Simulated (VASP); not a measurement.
# LuBi in VASP: relaxation of the atoms with LDA

Aim: the relaxation of the atoms of LuBi with LDA.

All numbers are computed with VASP 6.6.1; they aren't measurements. Logs are shortened: lines on timing, memory, paths and dates and some standing lists are left out, and cuts for length are marked.

## 1. The cell of the first run

The cell holds a slab with vacuum, 8 atoms: a = 4.387 Å, b = 4.387 Å, c = 21.306 Å, α = 90.00°, β = 90.00°, γ = 90.00°.

## 2. Relaxation of the atoms, LDA

INCAR

```
ALGO = Normal
DIPOL = 0.5 0.5 0.500
EDIFF = 1E-7
EDIFFG = -0.03
ENCUT = 520
GGA = CA
GGA_COMPAT = F
IBRION = 2
IDIPOL = 3
ISIF = 2
ISMEAR = 0
KPAR = 4
LASPH = T
LCHARG = F
LDIPOL = T
LREAL = F
LWAVE = F
NELM = 120
NELMDL = -8
NELMIN = 4
NSW = 50
PREC = Accurate
SIGMA = 0.1
```

KPOINTS

```
k-points
0
Gamma
  4 4 1
```

POSCAR

```
LuBi
1.0
    4.3868437873      0.0000000000      0.0000000000
    0.0000000000      4.3868437873      0.0000000000
    0.0000000000      0.0000000000     21.3059009700
Lu Bi
4 4
Direct
    0.5000000000      0.5000000000      0.2816121228
    1.0000000000      0.0000000000      0.4272040409
    0.5000000000      0.5000000000      0.5727959591
    1.0000000000      0.0000000000      0.7183878772
    0.0000000000      0.0000000000      0.2816121228
    0.5000000000      0.5000000000      0.4272040409
    1.0000000000      0.0000000000      0.5727959591
    0.5000000000      0.5000000000      0.7183878772
```

Potentials or basis: VASP PAW PBE potentials, release 64 (Lu, Bi_d).

On the command line:

```bash
$ cat potpaw_PBE.64/Lu/POTCAR potpaw_PBE.64/Bi_d/POTCAR > POTCAR
$ mpirun -np 4 vasp_std > vasp.out
```

OUTCAR:

```text
EDIFF = 1E-7
   EDIFFG = -0.03
   ENCUT = 520
   GGA = CA
   IBRION = 2
   ISIF = 2
   ISMEAR = 0
   LASPH = T
   LREAL = F
   NELM = 120
   NELMDL = -8
   NELMIN = 4
   NSW = 50
   PREC = Accurate

 ion  position               nearest neighbor table
   1  0.500  0.500  0.282-   6 3.10   5 3.10   5 3.10   5 3.10   5 3.10
   2  0.000  0.000  0.427-   5 3.10   6 3.10   6 3.10   6 3.10   6 3.10   7 3.10
   3  0.500  0.500  0.573-   8 3.10   7 3.10   7 3.10   7 3.10   7 3.10   6 3.10
   4  0.000  0.000  0.718-   7 3.10   8 3.10   8 3.10   8 3.10   8 3.10
   5  0.000  0.000  0.282-   2 3.10   1 3.10   1 3.10   1 3.10   1 3.10
   6  0.500  0.500  0.427-   1 3.10   2 3.10   2 3.10   2 3.10   2 3.10   3 3.10
   7  0.000  0.000  0.573-   4 3.10   3 3.10   3 3.10   3 3.10   3 3.10   2 3.10
   8  0.500  0.500  0.718-   3 3.10   4 3.10   4 3.10   4 3.10   4 3.10

  LATTYP: Found a simple tetragonal cell.
 ALAT       =     4.3868437873
 C/A-ratio  =     4.8567722041

  Lattice vectors:

 A1 = (   4.3868437873,   0.0000000000,   0.0000000000)
 A2 = (   0.0000000000,   4.3868437873,   0.0000000000)
 A3 = (   0.0000000000,   0.0000000000,  21.3059009700)

Analysis of symmetry for initial positions (statically):
=====================================================================
 Subroutine PRICEL returns:
 Original cell was already a primitive cell.

 Routine SETGRP: Setting up the symmetry group for a
 simple tetragonal supercell.

 Subroutine GETGRP returns: Found 16 space group operations
 (whereof  8 operations were pure point group operations)
 out of a pool of 16 trial point group operations.

The static configuration has the point symmetry C_4v.
 The point group associated with its full space group is D_4h.

Analysis of symmetry for dynamics (positions and initial velocities):
=====================================================================
 Subroutine PRICEL returns:
 Original cell was already a primitive cell.

 Routine SETGRP: Setting up the symmetry group for a
 simple tetragonal supercell.

 Subroutine GETGRP returns: Found 16 space group operations
 (whereof  8 operations were pure point group operations)
 out of a pool of 16 trial point group operations.

The dynamic configuration has the point symmetry C_4v.
 The point group associated with its full space group is D_4h.

 Subroutine INISYM returns: Found 16 space group operations
 (whereof  8 operations are pure point group operations),
 and found     1 'primitive' translations

----------------------------------------------------------------------------------------

                                     Primitive cell

  volume of cell :     410.0192

  direct lattice vectors                    reciprocal lattice vectors
     4.386843787  0.000000000  0.000000000     0.227954322  0.000000000  0.000000000
     0.000000000  4.386843787  0.000000000     0.000000000  0.227954322  0.000000000
     0.000000000  0.000000000 21.305900970     0.000000000  0.000000000  0.046935354

  length of vectors
     4.386843787  4.386843787 21.305900970     0.227954322  0.227954322  0.046935354

  position of ions in fractional coordinates (direct lattice)
     0.500000000  0.500000000  0.281612123
     0.000000000  0.000000000  0.427204041
     0.500000000  0.500000000  0.572795959
     0.000000000  0.000000000  0.718387877
     0.000000000  0.000000000  0.281612123
     0.500000000  0.500000000  0.427204041
     0.000000000  0.000000000  0.572795959
     0.500000000  0.500000000  0.718387877

  ion indices of the primitive-cell ions
   primitive index   ion index
                 1           1
                 2           2
                 3           3
                 4           4
                 5           5
                 6           6
                 7           7
                 8           8

[... 45 lines left out ...]
   ICHARG =      2    charge: 1-file 2-atom 10-const
   ISPIN  =      1    spin polarized calculation?
   LNONCOLLINEAR =      F non collinear calculations
   LSORBIT =      F    spin-orbit coupling
   LASPH  =      T    aspherical Exc in radial PAW
   ENCUT  =  520.0 eV  38.22 Ry    6.18 a.u.   8.16  8.16 39.61*2*pi/ulx,y,z
   NELM   =    120;   NELMIN=  4; NELMDL= -8     # of ELM steps
   EDIFF  = 0.1E-06   stopping-criterion for ELM
   LREAL  =      F    real-space projection
   EDIFFG = -.3E-01   stopping-criterion for IOM
   NSW    =     50    number of steps for IOM
   IBRION =      2    ionic relax: 0-MD 1-quasi-New 2-CG
   NFREE  =      1    steps in history (QN), initial steepest desc. (CG)
   ISIF   =      2    stress and relaxation
   ISYM   =      2    0-nonsym 1-usesym 2-fastsym
   POTIM  = 0.5000    time-step for ionic-motion
   TEBEG  =    0.0;   TEEND  =   0.0 temperature during run
   PSTRESS=    0.0 pullay stress
   NELECT =     160.0000    total number of electrons
   NUPDOWN=      -1.0000    fix difference up-down
   EMIN   =  10.00;   EMAX   =-10.00  energy-range for DOS
   EFERMI =   0.00;   METHOD = LEGACY
   ISMEAR =     0;   SIGMA  =   0.10  broadening in eV -4-tet -1-fermi 0-gaus
   EFERMI_NEDOS =   21; number of points for ismear=-14 and -15
   IALGO  =     38    algorithm
   IMIX   =      4    mixing-type and parameters
     AMIX     =   0.40;   BMIX     =  1.00
     AMIX_MAG =   1.60;   BMIX_MAG =  1.00
  volume/ion in A,a.u.               =      51.25       345.87
  Fermi-wavevector in a.u.,A,eV,Ry     =   1.196318  2.260714 19.472352  1.431177
  Thomas-Fermi vector in A             =   2.332262
   LORBIT       =      0    0 simple, 1 ext, 2 COOP (PROOUT), +10 PAW based schemes
   GGA     = CA    functional components
   LHFCALC =     F    Hartree Fock is set to
   AEXX    =    0.0000 exact exchange contribution
   IVDW    =     0    specifies the selected vdW correction
   LEPSILON=     F    determine dielectric tensor
   LRPA    =     F    only Hartree local field effects (RPA)
 conjugate gradient relaxation of ions
 non-spin polarized calculation
 Gauss-broadening in eV      SIGMA  =   0.10
  energy-cutoff  :      520.00
  volume of cell :      410.02
 maximum number of plane-waves:     11090
 NGX is ok and might be reduce to    36
   NGX = 17   NGY = 17   NGZ = 79

--------------------------------------- Ionic step        1  -------------------------------------------

 number of electron     160.0000013 magnetization

 Free energy of the ion-electron system (eV)
  ---------------------------------------------------
  ext. energy  EPLUGINS =         0.00000000
  ---------------------------------------------------
  free energy    TOTEN  =       -43.43351447 eV

  energy without entropy =      -43.42261955  energy(sigma->0) =      -43.42806701

------------------------ aborting loop because EDIFF is reached ----------------------------------------

  FORCE on cell =-STRESS in cart. coord.  units (eV):
  Direction    XX          YY          ZZ          XY          YZ          ZX
  --------------------------------------------------------------------------------------
  -------------------------------------------------------------------------------------
  Total       -7.8189675     -7.8189675     -5.5716459      0.0000000      0.0000000     -0.0000000
  in kB      -30.5531329    -30.5531329    -21.7715748      0.0000000      0.0000000     -0.0000000
  external PRESSURE =     -27.6259469 kB  Pullay stress =       0.0000000 kB
[... 107 lines left out ...]
  FREE ENERGIE OF THE ION-ELECTRON SYSTEM (eV)
  ---------------------------------------------------
  free  energy   TOTEN  =       -43.5848394835 eV

  energy  without entropy=      -43.5685145452  energy(sigma->0) =      -43.57667701

[... ionic steps 4 to 8 ...]

--------------------------------------- Ionic step        9  -------------------------------------------

 number of electron     160.0000018 magnetization

------------------------ aborting loop because EDIFF is reached ----------------------------------------
[... 37 lines left out ...]
--------------------------------------- Ionic step       10  -------------------------------------------

 number of electron     160.0000018 magnetization

 dipolmoment           0.000000      0.000000      0.000000 electrons x Angstroem

------------------------ aborting loop because EDIFF is reached ----------------------------------------

  FORCE on cell =-STRESS in cart. coord.  units (eV):
  Direction    XX          YY          ZZ          XY          YZ          ZX
  --------------------------------------------------------------------------------------
  -------------------------------------------------------------------------------------
  Total       -7.7237946     -7.7237946     -0.3745490      0.0000000      0.0000000      0.0000000
  in kB      -30.1812382    -30.1812382     -1.4635748      0.0000000      0.0000000      0.0000000
  external PRESSURE =     -20.6086837 kB  Pullay stress =       0.0000000 kB
[... 29 lines left out ...]
--------------------------------------- Ionic step       11  -------------------------------------------

 number of electron     160.0000011 magnetization

 dipolmoment           0.000000      0.000000     -0.000000 electrons x Angstroem

 Free energy of the ion-electron system (eV)
  ---------------------------------------------------
  ext. energy  EPLUGINS =         0.00000000
  ---------------------------------------------------
  free energy    TOTEN  =       -43.67167031 eV

  energy without entropy =      -43.65496793  energy(sigma->0) =      -43.66331912

 E-fermi :   1.0372     XC(G=0):  -6.8524

 val. band max:        1.0362568017   @ k =   0.0000   0.0000   0.0000
 cond. band min:       1.4447657595   @ k =   0.0000   0.0000   0.0000
 fundamental gap:      0.4085089578
 Fermi energy:         1.0371714355

 k-point     1 :       0.0000    0.0000    0.0000
  band No.  band energies     occupation
      1     -55.6266      2.00000
      2     -55.6266      2.00000
      3     -55.4069      2.00000
      4     -55.4064      2.00000
      5     -26.5785      2.00000
      6     -26.5775      2.00000
[... 559 lines left out ...]
     91       4.3222      0.00000
     92       4.3222      0.00000
 [bands above 92 left out]

------------------------ aborting loop because EDIFF is reached ----------------------------------------

 vacuum level on the upper side and lower side of the slab       (xc-potential included)        -0.225        -0.225

  FORCE on cell =-STRESS in cart. coord.  units (eV):
  Direction    XX          YY          ZZ          XY          YZ          ZX
  --------------------------------------------------------------------------------------
  -------------------------------------------------------------------------------------
  Total       -7.7426480     -7.7426480     -0.2372094      0.0000000      0.0000000      0.0000000
  in kB      -30.2549091    -30.2549091     -0.9269114      0.0000000      0.0000000      0.0000000
  external PRESSURE =     -20.4789099 kB  Pullay stress =       0.0000000 kB
[... 23 lines left out ...]
  FREE ENERGIE OF THE ION-ELECTRON SYSTEM (eV)
  ---------------------------------------------------
  free  energy   TOTEN  =       -43.6716703130 eV

  energy  without entropy=      -43.6549679278  energy(sigma->0) =      -43.66331912

 reached required accuracy - stopping structural energy minimisation

 vacuum level on the upper side and lower side of the slab         5.068         5.068
```

Run time: 34 min. Hardware: 4 MPI ranks of Intel Xeon Platinum 8259CL at 2.50GHz (Skylake/Cascade Lake), shared host; peak memory 0.53 GiB.

What came out:

```yaml
Free_energy: -43.6717 eV
Energy_gained_by_relaxing: 29.8 meV/atom
Ionic_steps: 11
Largest_force_after_relaxing: 0.021 eV/Å
Band_gap_on_the_k_mesh: zero (bands 80 and 81 overlap by 0.01 eV)
```

Forces on the atoms (eV/Å):
```
Lu   0.000  0.000  0.002
Lu   0.000  0.000  0.002
Lu   0.000  0.000 -0.002
Lu   0.000  0.000 -0.002
Bi   0.000  0.000  0.002
Bi   0.000  0.000  0.021
Bi   0.000  0.000 -0.021
Bi   0.000  0.000 -0.002
```

Step by step:
| step | energy change (eV) | largest force (eV/Å) | pressure (GPa) |
| --- | --- | --- | --- |
| 1 | 0.0000 | 0.8425 | -2.76 |
| 2 | -0.0680 | 0.6785 | -2.70 |
| 3 | -0.1513 | 0.5371 | -2.47 |
| 4 | -0.1858 | 0.3822 | -2.42 |
| 5 | -0.2111 | 0.2385 | -2.31 |
| 6 | -0.2277 | 0.1425 | -2.23 |
| 7 | -0.2360 | 0.0937 | -2.13 |
| 8 | -0.2360 | 0.0986 | -2.12 |
| 9 | -0.2374 | 0.0501 | -2.06 |
| 10 | -0.2374 | 0.0496 | -2.06 |
| 11 | -0.2382 | 0.0209 | -2.05 |

Final structure:
```cif
data_structure
_symmetry_space_group_name_H-M 'P 1'
_symmetry_Int_Tables_number 1
_cell_length_a 4.3868
_cell_length_b 4.3868
_cell_length_c 21.3059
_cell_angle_alpha 90.000
_cell_angle_beta 90.000
_cell_angle_gamma 90.000
_cell_volume 410.02
loop_
_atom_site_label
_atom_site_type_symbol
_atom_site_fract_x
_atom_site_fract_y
_atom_site_fract_z
_atom_site_occupancy
Lu1 Lu 0.50000 0.50000 0.29477 1
Lu2 Lu 0.00000 0.00000 0.42590 1
Lu3 Lu 0.50000 0.50000 0.57410 1
Lu4 Lu 0.00000 0.00000 0.70523 1
Bi1 Bi 0.00000 0.00000 0.28105 1
Bi2 Bi 0.50000 0.50000 0.43247 1
Bi3 Bi 0.00000 0.00000 0.56753 1
Bi4 Bi 0.50000 0.50000 0.71895 1
```

Levels at points of the mesh, in eV from the Fermi level:
```
           k point  band 77  band 78  band 79  band 80  band 81  band 82  band 83  band 84
(0.00, 0.00, 0.00)    -0.32    -0.04    -0.04     0.00     0.41     0.41     0.69     1.14
(0.50, 0.00, 0.00)    -1.46    -1.46    -1.42    -1.42     1.53     1.53     2.33     2.33
(0.50, 0.50, 0.00)    -1.43    -1.43    -0.73    -0.73    -0.01    -0.01     1.34     1.34
```

Caveat: the PAW data sets were made with another functional, which shifts forces and pressure a little; spin-orbit coupling is left out, which moves the levels of the heavy elements.

The gap in the log of VASP goes by the Fermi energy; the results here count the filled bands.